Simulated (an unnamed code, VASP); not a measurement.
## ZnGa2S4 (P-42m): VASP beside the unnamed code

Wanted: the spread between two codes on one cell, functional and k mesh. The two relaxations start from unlike cells of this crystal (the structure described is the unnamed code's start), so only their ends are compared.

Calculated with the unnamed code; plane waves, with VASP 6.6.1 beside it; PBEsol.

## Step 1: The starting structure

The structure is tetragonal, space group P-42m (No. 111). Conventional cell: a = 5.195 Å, b = 5.195 Å, c = 5.369 Å, α = 90.00°, β = 90.00°, γ = 90.00°. Zn has 4 S at 2.33 Å nearest. Ga has 4 S at 2.29 Å nearest. Nearest to S lie 2 Ga at 2.29 Å and 1 Zn at 2.33 Å. Farther neighbours and most contacts between anions are not listed.

## Step 2: unnamed code: relaxation of cell and atoms, PBEsol

The unnamed code runs on its default PAW (the set named soft_2) files.

The relaxed volume is the usual yardstick between codes: in a stiff, nearly cubic crystal its relative difference is about their pressure difference at one cell divided by the bulk modulus.

Contents of input.yaml:

```yaml
crystal:
  lattice:
    - [5.1945239, 0.0, 0.0]
    - [0.0, 5.1945239, 0.0]
    - [0.0, 0.0, 5.3686941]
  atoms:
    - { symbol: Zn, position: [0.0, 0.0, 0.0] }
    - { symbol: Ga, position: [0.0, 0.5, 0.5] }
    - { symbol: Ga, position: [0.5, 0.0, 0.5] }
    - { symbol: S, position: [0.73767462, 0.73767462, 0.24475607] }
    - { symbol: S, position: [0.26232538, 0.26232538, 0.24475607] }
    - { symbol: S, position: [0.26232538, 0.73767462, 0.75524393] }
    - { symbol: S, position: [0.73767462, 0.26232538, 0.75524393] }
basis:
  ecutwfc: 420
  xc_grid: 2
hamiltonian:
  xc: pbesol
kpoints:
  mp_grid: { grid: [6, 6, 5] }
scf:
  occupations: { method: fixed }
  max_iter: 100
relax:
  f_tol: 0.005
  max_steps: 60
  cell: {}
output:
  forces: true
  stress: true
checkpoint:
  write: "../cell.run"
  compress: false
  write_wavefunctions: false
  write_every: 100000
```

Started as:

```console
$ dft run input.yaml --threads 4 --pin off --max-ram 6594MiB --backend cpu --events-out ev --progress --plain --runs-dir out
```

Numbers of over 12 decimals in the logs are rounded to 6 here.

The log of the run:

```text
Engine: dft, aarch64-unknown-linux-gnu
Pseudopotentials: kind: paw
Pseudopotential: Zn, paw, valence charge 12, recommended cutoff 420 eV (normal), Zn.paw
Pseudopotential: Ga, paw, valence charge 13, recommended cutoff 420 eV (normal), Ga.paw
Pseudopotential: S, paw, valence charge 6, recommended cutoff 420 eV (normal), S.paw
Functional definition: PBEsol
  exchange = pbesol_x
  correlation = pbesol_c
Crystal: 7 atoms, lattice volume = 144.864 Å³
Basis set: ecut = 420 eV, 2841 PW (Γ), exchange–correlation on 72×72×72 points (8 copies of the dense FFT grid, shifted against one another)
Bands: 38, of which v1, the nominal top of the filled ones, is band 31 counted from 1 (30 counted from 0)
Symmetry: 8 space group operations
Space group: P-42m (ITA 111), of the structure as read, at distance tolerance 5.3e-5 Å
k-points: 30 of 180 (time reversal used)
Non-local potential: Zn, projectors of the file, l = 0: 2, l = 1: 2, l = 2: 3, l = 3: 1
Non-local potential: Ga, projectors of the file, l = 0: 2, l = 1: 2, l = 2: 3, l = 3: 1
Non-local potential: S, projectors of the file, l = 0: 2, l = 1: 2, l = 2: 2
PAW form: soft (Blöchl's): semilocal exchange-correlation on the pseudo side does not see the compensation charge
PAW frozen core: Zn, regenerated for the run's functional, and the local potential with it (the file was generated under x = pbe(κ = 0.804, μ = 0.219515), c = pbe(β = 0.066725))
PAW frozen core: Ga, regenerated for the run's functional, and the local potential with it (the file was generated under x = pbe(κ = 0.804, μ = 0.219515), c = pbe(β = 0.066725))
PAW frozen core: S, regenerated for the run's functional, and the local potential with it (the file was generated under x = pbe(κ = 0.804, μ = 0.219515), c = pbe(β = 0.066725))
PAW one-centre angular grid: Zn, 590 points (default); XC on 64 Gauss nodes
PAW one-centre angular grid: Ga, 590 points (default); XC on 64 Gauss nodes
PAW one-centre angular grid: S, 110 points (default); XC on 64 Gauss nodes
Initial density: superposition of atomic densities (neutral atoms: chi_scale 0, normalization atom), corrected by the library's trained network
Initial wavefunctions: pseudopotential atomic-orbital guess
Functional: x = pbesol(κ = 0.804, μ = 0.123457), c = pbesol(β = 0.046)
SCF iter   1: F=—  HF=-14312.089744 eV  |F-HF|=—  |Δ(HF+E_count)|=         —  Δρ=4.85e-3  dr2=4.68e-2  ethr=1.77e-3  ⟨swp⟩=4.5  Hψ=3875  notcnv=0  defer=141
preconditioner: auto → Resta (q_TF=auto, 2.368 Å⁻¹)  ε∞=4.6  [insulator: Δε(μ)=1.898 eV  Ē_g=12.875 eV  n_scr=28 (ndim 8)  ℏωp=24.3 eV  f_vac=0.011  ε∞_Penn≈4.6]
SCF iter   2: F=—  HF=-14312.078284 eV  |F-HF|=—  |Δ(HF+E_count)|=   1.15e-2  Δρ=1.81e-3  dr2=7.40e-3  ethr=7.55e-5  ⟨swp⟩=2.3  Hψ=2071  notcnv=0  defer=150
SCF iter   3: F=—  HF=-14312.077096 eV  |F-HF|=—  |Δ(HF+E_count)|=   1.19e-3  Δρ=9.03e-4  dr2=8.45e-4  ethr=1.19e-5  ⟨swp⟩=2.1  Hψ=1714  notcnv=0  defer=120
automatic band count: iteration 3 solves 37 bands in place of 38: the levels show a gap, and the empty bands left out lie too high to hold charge; the band table lists the bands solved (type scf.n_extra_bands for more)
SCF iter   4: F=—  HF=-14312.076852 eV  |F-HF|=—  |Δ(HF+E_count)|=   2.43e-4  Δρ=3.39e-4  dr2=1.64e-4  ethr=1.36e-6  ⟨swp⟩=2.1  Hψ=1697  notcnv=0  defer=120
SCF iter   5: F=—  HF=-14312.076910 eV  |F-HF|=—  |Δ(HF+E_count)|=   5.76e-5  Δρ=1.06e-4  dr2=1.53e-5  ethr=2.65e-7  ⟨swp⟩=2.9  Hψ=2407  notcnv=0  defer=31
SCF iter   6: F=—  HF=-14312.076806 eV  |F-HF|=—  |Δ(HF+E_count)|=   1.04e-4  Δρ=4.22e-5  dr2=2.09e-6  ethr=2.46e-8  ⟨swp⟩=2.0  Hψ=2009  notcnv=0  defer=19
SCF iter   7: F=—  HF=-14312.076808 eV  |F-HF|=—  |Δ(HF+E_count)|=   2.21e-6  Δρ=1.53e-5  dr2=2.86e-7  ethr=3.37e-9  ⟨swp⟩=2.0  Hψ=2022  notcnv=0  defer=19
SCF iter   8: F=-14312.076808 eV  HF=-14312.076808 eV  |F-HF|=2.46e-8  |Δ(HF+E_count)|=   4.92e-7  Δρ=2.79e-6  dr2=1.23e-8  ethr=1.61e-10  ⟨swp⟩=4.0  Hψ=3719  notcnv=0
SCF 1 converged in 8 iterations: F = -14312.076808 eV  dr2 = 1.23e-8
  greatest PAW one-centre occupation: 0.995 electrons in one spin orbital (limit 2), on the Ga atom at site 1 (counted from 0), in its partial waves of l = 2
relax step   1: F+E_penalty+E_count = -14312.07680827 eV  Δ(F+E_penalty+E_count) = +0.000e0 eV  max|allowed force component| = 1.293e-1 eV/Å  Δτ_max = 0.0000 Å  P = -0.767 GPa  Ω = 144.864 Å³  (8 SCF iters, dr2 threshold 1.00e-7 eV, accepted)
[...]
relax step   2: F+E_penalty+E_count = -14312.08966054 eV  Δ(F+E_penalty+E_count) = -1.285e-2 eV  max|allowed force component| = 7.773e-2 eV/Å  Δτ_max = 0.0520 Å  P = +0.070 GPa  Ω = 140.596 Å³  energy of the carried Pulay correction = +9.794e-4 eV  (7 SCF iters, dr2 threshold 7.00e-7 eV, accepted)
[...]
relax step   3: F+E_penalty+E_count = -14312.09415875 eV  Δ(F+E_penalty+E_count) = -4.498e-3 eV  max|allowed force component| = 1.380e-2 eV/Å  Δτ_max = 0.0186 Å  P = -0.103 GPa  Ω = 141.801 Å³  energy of the carried Pulay correction = +7.000e-4 eV  (6 SCF iters, dr2 threshold 3.78e-7 eV, accepted)
[...]
relax step   4: F+E_penalty+E_count = -14312.09435955 eV  Δ(F+E_penalty+E_count) = -2.008e-4 eV  max|allowed force component| = 2.269e-3 eV/Å  Δτ_max = 0.0017 Å  P = -0.029 GPa  Ω = 141.658 Å³  energy of the carried Pulay correction = +7.331e-4 eV  (5 SCF iters, dr2 threshold 4.72e-8 eV, accepted)
[...]
relax step   5: F+E_penalty+E_count = -14312.09363530 eV  Δ(F+E_penalty+E_count) = +7.242e-4 eV  max|allowed force component| = 2.197e-3 eV/Å  Δτ_max = 0.0000 Å  P = -0.029 GPa  Ω = 141.658 Å³  stress off target by 4.66e-2 GPa  SCF on the basis re-selected at this cell (its energy is not comparable with the rows above)  (7 SCF iters)
basis re-selected at this cell: Δ(F+E_penalty+E_count) = +7.242e-4 eV, ΔP = -0.001 GPa vs the last step (what re-selecting the basis moved, of the pressure what is left beyond the Pulay correction that the steps carried, after the strain that the cell walked since its last selection, with what the two solves' SCF thresholds leave and, on support functions, any second-order correction that the steps lacked; it is no m [...]
SCF converged after 7 iterations
Free energy (F): -14312.093635 eV
Harris-Foulkes:  -14312.093635 eV  (|F-HF|=3.64e-12)
Internal energy: -14312.093635 eV  (E = F + TS)
E sigma→0 (E₀):  -14312.093635 eV
Fermi energy:    5.710451 eV
--- Per-component energies (eV) ---
  E_band       = -153.972913
  E_kinetic    = 789.210923
  E_local      = -6927.673811  (includes V_loc(G=0)·N_el)
  E_nonlocal   = 1585.998834
  E_hartree    = 3080.789848
  E_xc         = -656.089187
  E_vxc        = -516.948275  (∫ρ·V_xc dr)
  E_paw        = -8031.136165  (= ΣΔE_a)
  E_vpaw       = -1246.139720  (= ΣTr[D̂ρ^β])
  E_aug_tail   = -0.000582  (compensation charges beyond the density's cutoff)
  E_ewald      = -4155.964603
  E_core_change = 2.771108  (= ΣΔE_core)
  E_smearing   = -0.000000  (= −TS)
  E_closure    = -0.000000  (closes the sum)
  Σ components = -14312.093635   (vs F -14312.093635, Δ=0.00e0)
--- Forces (eV/Å), atoms counted from 1 ---
  atom   1  Zn    -0.00000000    -0.00000000    -0.00000000
  atom   2  Ga    -0.00000000    -0.00000000    -0.00000000
  atom   3  Ga     0.00000000    -0.00000000    -0.00000000
  atom   4  S      0.00219711     0.00219711    -0.00155926
  atom   5  S     -0.00219711    -0.00219711    -0.00155926
  atom   6  S     -0.00219711     0.00219711     0.00155926
  atom   7  S      0.00219711    -0.00219711     0.00155926
  max |Σ_I F_I| component: 2.43e-17 eV/Å
--- Stress (GPa, compression-positive) ---
       -0.020754       0.000000       0.000000
        0.000000      -0.020754      -0.000000
        0.000000       0.000000      -0.046617
  P = ⅓ Tr σ = -0.0294 GPa (-0.294 kbar)
--- Relaxed structure (4 steps of the walk, 4 accepted, 1 SCFs on fresh bases) ---
  F+E_penalty+E_count = -14312.09363530 eV   max|allowed force component| = 2.197e-3 eV/Å   (the final SCF, on the basis selected at the relaxed cell)
  cell:  # Å, volume = 141.6575 Å³
    - [5.157901, 0, 0.0]
    - [0, 5.157901, 0]
    - [0.0, 0, 5.324681]
  atoms:
    - { symbol: Zn, position: [0, 0, 0] }
    - { symbol: Ga, position: [0, 0.5, 0.5] }
    - { symbol: Ga, position: [0.5, 0, 0.5] }
    - { symbol: S, position: [0.734547, 0.734547, 0.240076] }
    - { symbol: S, position: [0.265453, 0.265453, 0.240076] }
    - { symbol: S, position: [0.265453, 0.734547, 0.759924] }
    - { symbol: S, position: [0.734547, 0.265453, 0.759924] }
```

Elapsed: 18 s, on 4 threads of Arm Neoverse V1, shared host.

In the SCF lines HF is the Harris–Foulkes energy and dr2 the Hartree energy of the density residual, in eV; the loop may stop once dr2 is under the threshold and the program's other checks hold. Hψ counts applications of the Hamiltonian.

## Step 3: VASP: relaxation of cell and atoms, PBEsol

Its own start cell and the same functional and mesh now go to VASP, with its own data sets.

Lines of VASP's logs that name or quote its potential files are left out.

Contents of INCAR:

```
SYSTEM = ZnGa2S4
PREC = Accurate
ENCUT = 500
EDIFF = 1E-07
NELM = 120
ISMEAR = 0
SIGMA = 0.01
LREAL = .FALSE.
ALGO = Normal
GGA = PS
NBANDS = 38
LORBIT = 11
LWAVE = .FALSE.
LCHARG = .FALSE.
ISIF = 3
IBRION = 2
NSW = 80
EDIFFG = -0.005
LASPH = .TRUE.
GGA_COMPAT = .FALSE.
NELMIN = 4
EFERMI = MIDGAP
KPAR = 2
```

Contents of POSCAR:

```
ZnGa2S4
1.0
    5.1549664629      0.0000000000      0.0000000000
    0.0000000000      5.1549664629      0.0000000000
    0.0000000000      0.0000000000      5.3249684610
Zn Ga S
1 2 4
Direct
    0.0000000000      0.0000000000      0.0000000000
    0.0000000000      0.5000000000      0.5000000000
    0.5000000000      0.0000000000      0.5000000000
    0.7343000559      0.7343000559      0.2403148292
    0.2656999441      0.2656999441      0.2403148292
    0.2656999441      0.7343000559      0.7596851708
    0.7343000559      0.2656999441      0.7596851708
```

Contents of KPOINTS:

```
Automatic mesh
0
Gamma
6 6 5
0 0 0
```

The projector-augmented-wave data sets are Zn, Ga_d and S (PBE family, release 64).

Started as:

```console
$ mpirun -np 2 vasp_std
```

The log of the run:

```text
[banner, memory and clock lines left out]
running    2 mpi-ranks, on    1 nodes
 distrk:  each k-point on    1 cores,    2 groups
 distr:  one band on    1 cores,    1 groups

 POSCAR found type information on POSCAR ZnGaS
 POSCAR found :  3 types and       7 ions
|                                                                             |
|               ----> ADVICE to this user running VASP <----                  |
|                                                                             |
|     You enforced a specific xc type in the INCAR file but a different       |
|     [... a line on the potential file left out ...]
|     I HOPE YOU KNOW WHAT YOU ARE DOING!                                     |
|                                                                             |

 LDA part: xc-table for (Slater+PW92), standard interpolation
 POSCAR, INCAR and KPOINTS ok, starting setup
 FFT: planning ... GRIDC
 FFT: planning ... GRID_SOFT
 FFT: planning ... GRID
 WAVECAR not read
 entering main loop
       N       E                     dE             d eps       ncg     rms          rms(c)
DAV:   1     0.570471636319E+03    0.57047E+03   -0.28105E+04  2360   0.215E+03
DAV:   2     0.566829938695E+02   -0.51379E+03   -0.49451E+03  2508   0.559E+02
DAV:   3    -0.271516388010E+02   -0.83835E+02   -0.81721E+02  2650   0.173E+02
DAV:   4    -0.321337618378E+02   -0.49821E+01   -0.49514E+01  3020   0.440E+01
DAV:   5    -0.322589923859E+02   -0.12523E+00   -0.12508E+00  2810   0.662E+00    0.133E+01
DAV:   6    -0.310263998269E+02    0.12326E+01   -0.24567E+00  3576   0.508E+01    0.970E+00
DAV:   7    -0.310280733872E+02   -0.16736E-02   -0.26792E+00  2896   0.106E+01    0.297E+00
DAV:   8    -0.310028015776E+02    0.25272E-01   -0.26098E-01  2980   0.583E+00    0.184E+00
DAV:   9    -0.310032142677E+02   -0.41269E-03   -0.43469E-02  2916   0.114E+00    0.703E-01
DAV:  10    -0.310024939196E+02    0.72035E-03   -0.39386E-03  3250   0.839E-01    0.198E-01
DAV:  11    -0.310027872748E+02   -0.29336E-03   -0.11957E-03  2940   0.485E-01    0.452E-02
DAV:  12    -0.310027525695E+02    0.34705E-04   -0.24869E-04  3014   0.293E-01    0.266E-02
DAV:  13    -0.310027585215E+02   -0.59520E-05   -0.95352E-05  3350   0.603E-02    0.174E-02
DAV:  14    -0.310027623144E+02   -0.37929E-05   -0.14906E-05  2824   0.488E-02    0.871E-03
DAV:  15    -0.310027612287E+02    0.10857E-05   -0.42966E-06  2930   0.362E-02    0.337E-03
DAV:  16    -0.310027614119E+02   -0.18328E-06   -0.14708E-06  3278   0.918E-03    0.277E-03
DAV:  17    -0.310027614316E+02   -0.19666E-07   -0.20564E-07  2038   0.238E-03
   1 F= -.31002761E+02 E0= -.31002761E+02  d E =-.310028E+02
 curvature:   0.00 expect dE= 0.000E+00 dE for cont linesearch  0.000E+00
 trial: gam= 0.00000 g(F)=  0.185E-05 g(S)=  0.120E-04 ort = 0.000E+00 (trialstep = 0.100E+01)
 search vector abs. value=  0.139E-04
 bond charge predicted
       N       E                     dE             d eps       ncg     rms          rms(c)
DAV:   1    -0.310028517660E+02   -0.90354E-04   -0.15816E-03  3086   0.580E-01    0.655E-02
DAV:   2    -0.310027839624E+02    0.67804E-04   -0.28680E-04  3068   0.326E-01    0.286E-02
DAV:   3    -0.310027687093E+02    0.15253E-04   -0.32554E-05  3666   0.693E-02    0.126E-02
DAV:   4    -0.310027664194E+02    0.22899E-05   -0.63610E-06  2976   0.225E-02    0.446E-03
DAV:   5    -0.310027663271E+02    0.92288E-07   -0.73252E-07  2822   0.580E-03
   2 F= -.31002766E+02 E0= -.31002766E+02  d E =-.489554E-05
 trial-energy change:   -0.000005  1 .order   -0.000002   -0.000014    0.000009
 step:   0.7316(harm=  0.5984)  dis= 0.00007  next Energy=   -31.002768 (dE=-0.609E-05)
 bond charge predicted
       N       E                     dE             d eps       ncg     rms          rms(c)
DAV:   1    -0.310027725398E+02   -0.61204E-05   -0.10999E-04  3084   0.158E-01    0.170E-02
DAV:   2    -0.310027679088E+02    0.46310E-05   -0.21123E-05  3060   0.881E-02    0.759E-03
DAV:   3    -0.310027667582E+02    0.11506E-05   -0.22808E-06  3668   0.185E-02    0.351E-03
DAV:   4    -0.310027664516E+02    0.30659E-06   -0.42641E-07  2222   0.614E-03    0.117E-03
DAV:   5    -0.310027663643E+02    0.87311E-07   -0.72235E-08  1370   0.203E-03
   3 F= -.31002766E+02 E0= -.31002766E+02  d E =-.493274E-05
 curvature:  -0.27 expect dE=-0.120E-05 dE for cont linesearch -0.106E-06
 trial: gam= 0.15480 g(F)=  0.172E-05 g(S)=  0.278E-05 ort = 0.235E-05 (trialstep = 0.946E+00)
 search vector abs. value=  0.555E-05
 reached required accuracy - stopping structural energy minimisation
```

(Part 1 of 2 ends here.)

[Lines on the potential files, build, host, timing and source positions are cut from VASP's logs without a mark.]

[Logs are printed without paths, hosts, clocks, repeated set-up lines and the standing remarks that a program may print on its own settings, such as how far it seeks lower states.]

[Hosts, paths, dates, database ids (printed as entryN), source tags and the programs' standing remarks are cut or masked in the printed files.]

[VASP runs that did not converge can be left out without a line of their own.]
